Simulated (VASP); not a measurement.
**CdFe: a set of VASP runs**

How do the results for CdFe move with the method? The steps: relaxation of the start cell, second relaxation, reference run, relaxing cell and atoms (LDA + SOC, cell expanded, through ASE), changed input, core-level energies (r2SCAN + SOC), changed input, a single point (PBE + D2, atoms displaced, through ASE) and relaxing cell and atoms (PBEsol, through ASE). The cell is invented: it takes the structure of a Materials Project entry for MgCd (space group 164 there), with some of its atoms replaced by other elements, volume scaled by an estimate. It may not be a known or stable phase. Left out of this account: 1 further run (relaxation: it ended without a result to show).

Calculated with VASP 6.6.1; PBE, spin-polarised from a ferromagnetic start; plane waves and PAW (Cd, Fe), in the first sound run; inputs show where later runs differ.

**1. The structure**

Before any relaxation, the start is as follows. It takes space group P-3m1 (No. 164, trigonal). The conventional cell has a = 2.906 Å, b = 2.906 Å, c = 8.750 Å, α = 90.00°, β = 90.00°, γ = 120.00°. Cd has 3 Fe at 2.72 Å and 9 Cd at 2.77 to 2.91 Å nearest. Nearest to Fe lie 3 Cd at 2.72 Å and 9 Fe at 2.81 to 2.91 Å. It derives from MgCd. it takes the structure of a Materials Project entry for MgCd (space group 164 there), with some of its atoms replaced by other elements, volume scaled by an estimate. Farther neighbours are not listed.

Coordinates:

```
Cd Fe
1.0
     2.90588    0.00000    0.00000
    -1.45294    2.51657    0.00000
     0.00000    0.00000    8.74976
Cd Fe
2 2
Direct
  0.66667 0.33333 0.87406
  0.33333 0.66667 0.12593
  0.33333 0.66667 0.62897
  0.66667 0.33333 0.37103
```

**2. Relaxation of the start cell**

The start need not lie at this functional's minimum. ISIF = 3 frees volume, shape and positions, and EDIFFG sets the threshold on forces and stress at which the search stops. PBE, the usual starting point, adds the gradient of the density.

File INCAR:

```
SYSTEM = CdFe
PREC = Accurate
ENCUT = 400
EDIFF = 1E-06
NELM = 100
ISMEAR = -1
SIGMA = 0.05
LREAL = .FALSE.
ALGO = Normal
GGA = PE
NBANDS = 28
ISPIN = 2
MAGMOM = 0 0 3 3
LMAXMIX = 4
LORBIT = 11
LWAVE = .FALSE.
LCHARG = .FALSE.
KPAR = 2
IBRION = 2
NSW = 60
ISIF = 3
EDIFFG = -0.01
```

File POSCAR:

```
CdFe
1.0
    2.9058800000      0.0000000000      0.0000000000
   -1.4529400000      2.5165660000      0.0000000000
    0.0000000000      0.0000000000      8.7497570000
Cd Fe
2 2
Direct
    0.6666666700      0.3333333300      0.8740650000
    0.3333333300      0.6666666700      0.1259350000
    0.3333333300      0.6666666700      0.6289740000
    0.6666666700      0.3333333300      0.3710260000
```

File KPOINTS:

```
Automatic mesh
0
Gamma
10 10 3
0 0 0
```

Potentials, in the order of the species: Cd and Fe (PBE family, release 64).

Launch:

```console
> mpirun -np 2 vasp_std
```

The log of the run:

```text
[banner, memory and clock lines left out]
running    2 mpi-ranks, on    1 nodes
 distrk:  each k-point on    1 cores,    2 groups
 distr:  one band on    1 cores,    1 groups

 POSCAR found type information on POSCAR CdFe
 POSCAR found :  2 types and       4 ions
 LDA part: xc-table for (Slater+PW92), standard interpolation
 POSCAR, INCAR and KPOINTS ok, starting setup
 FFT: planning ... GRIDC
 FFT: planning ... GRID_SOFT
 FFT: planning ... GRID
 WAVECAR not read
 entering main loop
       N       E                     dE             d eps       ncg     rms          rms(c)
DAV:   1     0.309163251005E+03    0.30916E+03   -0.16161E+04  4032   0.135E+03
DAV:   2     0.486139950578E+00   -0.30868E+03   -0.29217E+03  4056   0.357E+02
DAV:   3    -0.174039341168E+02   -0.17890E+02   -0.17241E+02  4556   0.109E+02
DAV:   4    -0.176752884640E+02   -0.27135E+00   -0.27060E+00  4448   0.134E+01
DAV:   5    -0.176787080210E+02   -0.34196E-02   -0.34185E-02  4484   0.138E+00    0.155E+01
DAV:   6    -0.174448605065E+02    0.23385E+00   -0.21953E+01  4600   0.505E+01    0.152E+01
DAV:   7    -0.159046790631E+02    0.15402E+01   -0.11465E+01  5408   0.331E+01    0.982E+00
DAV:   8    -0.159540229788E+02   -0.49344E-01   -0.45659E-01  4708   0.523E+00    0.533E+00
DAV:   9    -0.158444860879E+02    0.10954E+00   -0.50253E-01  5476   0.738E+00    0.115E+00
DAV:  10    -0.158451691172E+02   -0.68303E-03   -0.22454E-02  4392   0.118E+00    0.503E-01
DAV:  11    -0.158451446039E+02    0.24513E-04   -0.44106E-03  5304   0.683E-01    0.133E-01
DAV:  12    -0.158451436761E+02    0.92775E-06   -0.23869E-04  4748   0.115E-01    0.636E-02
DAV:  13    -0.158451946771E+02   -0.51001E-04   -0.94462E-05  4684   0.735E-02    0.318E-02
DAV:  14    -0.158451941257E+02    0.55137E-06   -0.13253E-05  4424   0.304E-02    0.158E-02
DAV:  15    -0.158451941775E+02   -0.51776E-07   -0.29466E-06  3528   0.142E-02
   1 F= -.15845194E+02 E0= -.15830017E+02  d E =-.158452E+02  mag=     5.6612
 curvature:   0.00 expect dE= 0.000E+00 dE for cont linesearch  0.000E+00
 trial: gam= 0.00000 g(F)=  0.422E+00 g(S)=  0.423E+00 ort = 0.000E+00 (trialstep = 0.100E+01)
 search vector abs. value=  0.846E+00
 bond charge predicted
       N       E                     dE             d eps       ncg     rms          rms(c)
DAV:   1    -0.203839226405E+02   -0.45387E+01   -0.25296E+02  4336   0.145E+02    0.216E+01
DAV:   2    -0.185623678762E+02    0.18216E+01   -0.34950E+01  4684   0.658E+01    0.160E+01
DAV:   3    -0.166567627825E+02    0.19056E+01   -0.10079E+01  5416   0.331E+01    0.106E+01
DAV:   4    -0.163753831630E+02    0.28138E+00   -0.10806E+00  5212   0.992E+00    0.589E+00
DAV:   5    -0.162486099986E+02    0.12677E+00   -0.11807E-01  4892   0.333E+00    0.282E+00
DAV:   6    -0.162491564108E+02   -0.54641E-03   -0.52415E-02  5064   0.238E+00    0.130E+00
DAV:   7    -0.162505266593E+02   -0.13702E-02   -0.97428E-03  4560   0.103E+00    0.660E-01
DAV:   8    -0.162511170014E+02   -0.59034E-03   -0.74289E-03  4688   0.682E-01    0.119E-01
DAV:   9    -0.162511258705E+02   -0.88690E-05   -0.27120E-04  4596   0.137E-01    0.500E-02
DAV:  10    -0.162511306826E+02   -0.48121E-05   -0.13101E-05  4664   0.368E-02    0.219E-02
DAV:  11    -0.162511389413E+02   -0.82587E-05   -0.13387E-05  4832   0.305E-02    0.875E-03
DAV:  12    -0.162511387632E+02    0.17811E-06   -0.27770E-06  2976   0.165E-02
   2 F= -.16251139E+02 E0= -.16231158E+02  d E =-.405945E+00  mag=     5.7871
[... from here on, the cycles between the ionic steps are left out ...]
   3 F= -.16254614E+02 E0= -.16234612E+02  d E =-.409420E+00  mag=     5.8145
   4 F= -.16485375E+02 E0= -.16464965E+02  d E =-.230761E+00  mag=     5.6903
   5 F= -.16527594E+02 E0= -.16505930E+02  d E =-.272979E+00  mag=     5.6012
   6 F= -.16722450E+02 E0= -.16707754E+02  d E =-.194856E+00  mag=     5.3883
   7 F= -.16259223E+02 E0= -.16246783E+02  d E =0.268371E+00  mag=     3.5334
   8 F= -.16800400E+02 E0= -.16788079E+02  d E =-.272806E+00  mag=     5.2566
   9 F= -.16803156E+02 E0= -.16790430E+02  d E =-.275562E+00  mag=     5.2092
  10 F= -.16832000E+02 E0= -.16819501E+02  d E =-.288443E-01  mag=     5.3606
  11 F= -.16840215E+02 E0= -.16827517E+02  d E =-.370592E-01  mag=     5.3180
  12 F= -.16851985E+02 E0= -.16838755E+02  d E =-.117697E-01  mag=     5.2606
  13 F= -.16853616E+02 E0= -.16840192E+02  d E =-.134013E-01  mag=     5.2129
  14 F= -.16854434E+02 E0= -.16841126E+02  d E =-.817430E-03  mag=     5.2203
  15 F= -.16854647E+02 E0= -.16841423E+02  d E =-.103078E-02  mag=     5.2255
  16 F= -.16855151E+02 E0= -.16841943E+02  d E =-.503849E-03  mag=     5.2082
  17 F= -.16855276E+02 E0= -.16842117E+02  d E =-.629177E-03  mag=     5.1905
  18 F= -.16855279E+02 E0= -.16842116E+02  d E =-.631959E-03  mag=     5.1913
  19 F= -.16855252E+02 E0= -.16842064E+02  d E =-.604881E-03  mag=     5.1997
  20 F= -.16855279E+02 E0= -.16842108E+02  d E =-.631728E-03  mag=     5.1937
  21 F= -.16855279E+02 E0= -.16842112E+02  d E =-.631907E-03  mag=     5.1928
 curvature:  -0.87 expect dE=-0.339E-04 dE for cont linesearch -0.655E-07
 ZBRENT: accuracy reached
 trial: gam= 0.04044 g(F)=  0.154E-04 g(S)=  0.235E-04 ort = 0.115E-04 (trialstep = 0.967E+00)
 search vector abs. value=  0.427E-04
 bond charge predicted
       N       E                     dE             d eps       ncg     rms          rms(c)
DAV:   1    -0.168553437384E+02   -0.64593E-04   -0.11941E-02  4132   0.643E-01    0.516E-02
DAV:   2    -0.168553278711E+02    0.15867E-04   -0.14111E-04  5552   0.129E-01    0.271E-02
DAV:   3    -0.168553200536E+02    0.78175E-05   -0.21496E-05  5124   0.454E-02    0.174E-02
DAV:   4    -0.168553157742E+02    0.42794E-05   -0.11612E-05  4512   0.367E-02    0.127E-02
DAV:   5    -0.168553144521E+02    0.13221E-05   -0.28819E-06  3068   0.190E-02    0.367E-03
DAV:   6    -0.168553140057E+02    0.44637E-06   -0.60300E-07  2092   0.647E-03
  22 F= -.16855314E+02 E0= -.16842137E+02  d E =-.350979E-04  mag=     5.1967
 ZBRENT: can't locate minimum, use default step
 trial-energy change:   -0.000035  1 .order   -0.000034   -0.000038   -0.000029
 step:   3.8688(harm=  4.2145)  dis= 0.00259  next Energy=   -16.855362 (dE=-0.829E-04)
 reached required accuracy - stopping structural energy minimisation
```

Wall time 9.3 min (2 MPI ranks of Intel Xeon 6975P-C (Granite Rapids), shared host); peak memory 0.44 GiB.

Lines that name or quote the potential files are left out of all logs, and their timing lines are given in words.

OUTCAR, selected parts (step 2):

```text
ion  position               nearest neighbor table
   1  0.667  0.333  0.874-   3 2.72   3 2.72   3 2.72   2 2.77   2 2.77   2 2.77
   2  0.333  0.667  0.126-   4 2.72   4 2.72   4 2.72   1 2.77   1 2.77   1 2.77
   3  0.333  0.667  0.629-   1 2.72   1 2.72   1 2.72   4 2.81   4 2.81   4 2.81
   4  0.667  0.333  0.371-   2 2.72   2 2.72   2 2.72   3 2.81   3 2.81   3 2.81

  LATTYP: Found a hexagonal cell.
 ALAT       =     2.9058800000
 C/A-ratio  =     3.0110524179

 Subroutine GETGRP returns: Found 12 space group operations
 (whereof 12 operations were pure point group operations)

The static configuration has the point symmetry D_3d.

 Found     36 irreducible k-points:

   k-points           NKPTS =     36   k-points in BZ     NKDIM =     36   number of bands    NBANDS=     28

   dimension x,y,z NGX =    20 NGY =   20 NGZ =   60
   dimension x,y,z NGXF=    40 NGYF=   40 NGZF=  120

   ENCUT  =  400.0 eV  29.40 Ry    5.42 a.u.   4.74  4.74 14.27*2*pi/ulx,y,z

   NELECT =      40.0000    total number of electrons

 k-points in reciprocal lattice and weights: Automatic mesh
   0.00000000  0.00000000  0.00000000       0.003
   0.10000000 -0.00000000  0.00000000       0.020
   0.20000000 -0.00000000  0.00000000       0.020
   0.30000000 -0.00000000  0.00000000       0.020
   0.40000000 -0.00000000  0.00000000       0.020
   0.50000000 -0.00000000  0.00000000       0.010
   0.10000000  0.10000000  0.00000000       0.020
   0.20000000  0.10000000  0.00000000       0.040
   0.30000000  0.10000000  0.00000000       0.040
[...]
0.40000000  0.20000000  0.33333333       0.040
   0.30000000  0.30000000  0.33333333       0.040

 average (electrostatic) potential at core
       1 -38.4613       2 -38.4613       3 -45.3914       4 -45.3914

 E-fermi :   3.7055

 spin component 1
 k-point     1 :       0.0000    0.0000    0.0000
  band No.  band energies     occupation
    ...
     19       1.6237      1.00000
     20       2.3021      1.00000
     21       2.3021      1.00000
     22       3.1444      0.99999
     23       3.1444      0.99999
     24       3.7102      0.47671
     25       5.4568      0.00000
     26      14.4830      0.00000
     27      14.5139      0.00000
     28      18.7159      0.00000

 k-point     2 :       0.1000   -0.0000    0.0000
  band No.  band energies     occupation
    ...
     19       1.8259      1.00000
     20       2.2613      1.00000
     21       2.3012      1.00000
     22       2.7163      1.00000
     23       3.1539      0.99998
     24       4.3141      0.00001
     25       5.6388      0.00000
     26      14.6884      0.00000
     27      14.7166      0.00000
     28      16.1446      0.00000

 k-point     3 :       0.2000   -0.0000    0.0000
  band No.  band energies     occupation
    ...
     19       2.0328      1.00000
     20       2.1525      1.00000
     21       2.3352      1.00000
     22       2.4199      1.00000
     23       3.1672      0.99998
     24       5.3551      0.00000
     25       6.1779      0.00000
     26      12.3020      0.00000
     27      14.1811      0.00000
     28      14.6964      0.00000

 k-point     4 :       0.3000   -0.0000    0.0000
  band No.  band energies     occupation
    ...
     19       1.8438      1.00000
     20       2.2635      1.00000
     21       2.4392      1.00000
     22       2.5847      1.00000
     23       3.1651      0.99998
     24       6.6897      0.00000
     25       7.0164      0.00000
     26       8.7096      0.00000
     27      10.7599      0.00000
     28      11.5365      0.00000

 k-point     5 :       0.4000   -0.0000    0.0000
  band No.  band energies     occupation
    ...
     19       2.2681      1.00000
     20       2.5131      1.00000
     21       2.5958      1.00000
     22       3.0149      1.00000
     23       3.1642      0.99998
     24       5.5458      0.00000
     25       7.0627      0.00000
     26       7.8302      0.00000
     27       8.4485      0.00000
     28       9.7934      0.00000

 k-point     6 :       0.5000   -0.0000    0.0000
  band No.  band energies     occupation
    ...
     19       2.4184      1.00000
     20       2.7648      1.00000
     21       2.9855      1.00000
     22       3.1751      0.99998
     23       3.2725      0.99983
     24       4.3803      0.00000
     25       5.9810      0.00000
     26       6.0777      0.00000
     27       9.6702      0.00000
     28      10.9071      0.00000

  Total       -0.0140686     -0.0140686      0.0362074      0.0000000      0.0000000     -0.0000000
  in kB       -0.3349273     -0.3349273      0.8619789      0.0000000      0.0000000     -0.0000000
  external PRESSURE =       0.0640414 kB  Pullay stress =       0.0000000 kB

  energy-cutoff  :      400.00
  volume of cell :       67.30
      direct lattice vectors                 reciprocal lattice vectors
     2.939140503  0.000000000 -0.000000000     0.340235521  0.196435062 -0.000000000
    -1.469570251  2.545370442 -0.000000000    -0.000000000  0.392870124 -0.000000000
    -0.000000000  0.000000000  8.995797956     0.000000000  0.000000000  0.111163012

 POSITION                                       TOTAL-FORCE (eV/Angst)
 -----------------------------------------------------------------------------------
      1.46957      0.84846      7.64145        -0.000000      0.000000      0.006844
     -0.00000      1.69691      1.35435         0.000000     -0.000000     -0.006844
     -0.00000      1.69691      5.32971        -0.000000      0.000000      0.003032
      1.46957      0.84846      3.66609         0.000000     -0.000000     -0.003032
 -----------------------------------------------------------------------------------
    total drift:                                0.000000     -0.000000      0.000000

  FREE ENERGIE OF THE ION-ELECTRON SYSTEM (eV)
  ---------------------------------------------------
  free  energy   TOTEN  =       -16.8553140057 eV

  energy  without entropy=      -16.8289602665  energy(sigma->0) =      -16.84213714

 reached required accuracy - stopping structural energy minimisation

 total charge
# of ion       s       p       d       tot
------------------------------------------
    1        0.536   0.365   9.473  10.374
    2        0.536   0.365   9.473  10.374
    3        0.427   0.379   6.200   7.006
    4        0.427   0.379   6.200   7.006
--------------------------------------------------
tot          1.927   1.488  31.345  34.760

 magnetization (x)
# of ion       s       p       d       tot
------------------------------------------
    1       -0.016  -0.012   0.004  -0.024
    2       -0.016  -0.012   0.004  -0.024
    3       -0.009  -0.025   2.653   2.619
    4       -0.009  -0.025   2.653   2.619
--------------------------------------------------
tot         -0.051  -0.074   5.314   5.189

[... 6 further parts left out ...]
```

CONTCAR:

```
CdFe
   1.00000000000000
     2.9391405025606390    0.0000000000000000   -0.0000000000000000
    -1.4695702512803195    2.5453704417615692   -0.0000000000000000
    -0.0000000000000000    0.0000000000000000    8.9957979564203345
  Cd              Fe
     2     2
Direct
     0.6666666699999979    0.3333333300000021    0.8494461101034474
     0.3333333300000021    0.6666666699999979    0.1505538898965521
     0.3333333300000021    0.6666666699999979    0.5924664534791979
     0.6666666699999979    0.3333333300000021    0.4075335465208018
```

The magnetic state follows from one typed start and may not be the lowest. The k-mesh is coarse for a metal. LASPH is off, so gradient terms of the non-spherical density inside the spheres are left out; for open d or f shells this can shift gaps and moments. The run keeps the 12 symmetry operations of its start, so it cannot find a distortion of lower symmetry.

Step by step:

```tsv
step	energy less that of the first step (eV)	largest force (eV/Å)	pressure (GPa)	volume (Å³)
1	0.0000	1.6525	6.66	63.99
2	-0.4059	0.9327	-4.69	70.28
3	-0.4094	0.8900	-5.39	70.92
4	-0.6402	0.6793	-1.20	67.26
5	-0.6824	0.6444	2.43	65.10
6	-0.8773	0.6556	2.13	65.59
7	-0.4140	3.2333	4.51	66.99
8	-0.9552	0.1654	2.48	65.95
9	-0.9580	0.3410	2.73	66.04
10	-0.9868	0.0449	-2.50	69.85
11	-0.9950	0.1384	-0.92	68.57
12	-1.0068	0.0728	-0.28	67.82
13	-1.0084	0.0766	0.13	67.40
14	-1.0092	0.0609	-0.10	67.52
15	-1.0095	0.0475	-0.29	67.61
16	-1.0100	0.0275	-0.14	67.44
17	-1.0101	0.0106	0.01	67.27
18	-1.0101	0.0098	0.04	67.28
19	-1.0101	0.0177	-0.03	67.36
20	-1.0101	0.0115	0.00	67.30
21	-1.0101	0.0092	0.01	67.29
22	-1.0101	0.0068	0.01	67.30
```

```tsv
conventional cell, symmetrised	before	after	change
a (Å)	2.906	2.939	+1.1 %
b (Å)	2.906	2.939	+1.1 %
c (Å)	8.750	8.996	+2.8 %
volume (Å³/atom)	16.00	16.82	+5.2 %
```

The atoms that moved most (Å, as changes of fractional coordinates times the final cell):

```tsv
atom	dx	dy	dz	length
Fe3	0.000	0.000	-0.328	0.328
Fe4	0.000	0.000	0.328	0.328
Cd2	0.000	0.000	0.221	0.221
Cd1	0.000	0.000	-0.221	0.221
```

Final coordinates:

```xyz
4
Lattice="2.9391 0.0000 0.0000 -1.4696 2.5454 0.0000 0.0000 0.0000 8.9958" Properties=species:S:1:pos:R:3 pbc="T T T"
Cd    1.4696    0.8485    7.6414
Cd    0.0000    1.6969    1.3544
Fe    0.0000    1.6969    5.3297
Fe    1.4696    0.8485    3.6661
```

This step gave:

```yaml
electrons: 40
bands: 28
irreducible_k_points: 36
symmetry_operations: 12
free_energy_toten: -16.86 eV
energy_at_zero_smearing: -16.84 eV
fermi_energy: 3.705 eV
pressure: 0.006404 GPa
moment_of_the_cell_from_the_last_line_of_the_log: 5.197 μB
metallic: yes
scf_cycles_over_all_ionic_steps: 193
```

Spin moment in the PAW sphere by atom:

```tsv
atom	spin moment in the PAW sphere (μB)
Cd1	-0.02
Cd2	-0.02
Fe3	2.62
Fe4	2.62
```

It ends with a largest force of 0.007 eV/Å and a pressure of 0.01 GPa.

[end of part 1 of 3]

[Lines on the potential files, build, host, timing and source positions are cut from VASP's logs without a mark.]

[Logs are printed without paths, hosts, clocks, repeated set-up lines and the standing remarks that a program may print on its own settings, such as how far it seeks lower states.]

[Hosts, paths, dates, database ids (printed as entryN), source tags and the programs' standing remarks are cut or masked in the printed files.]

[A measured line is paired with the nearest computed mode of its activity, which favours agreement.]

[In band tables of VASP the shares of atoms and orbitals are scaled to a sum of 1 inside the atoms' spheres.]
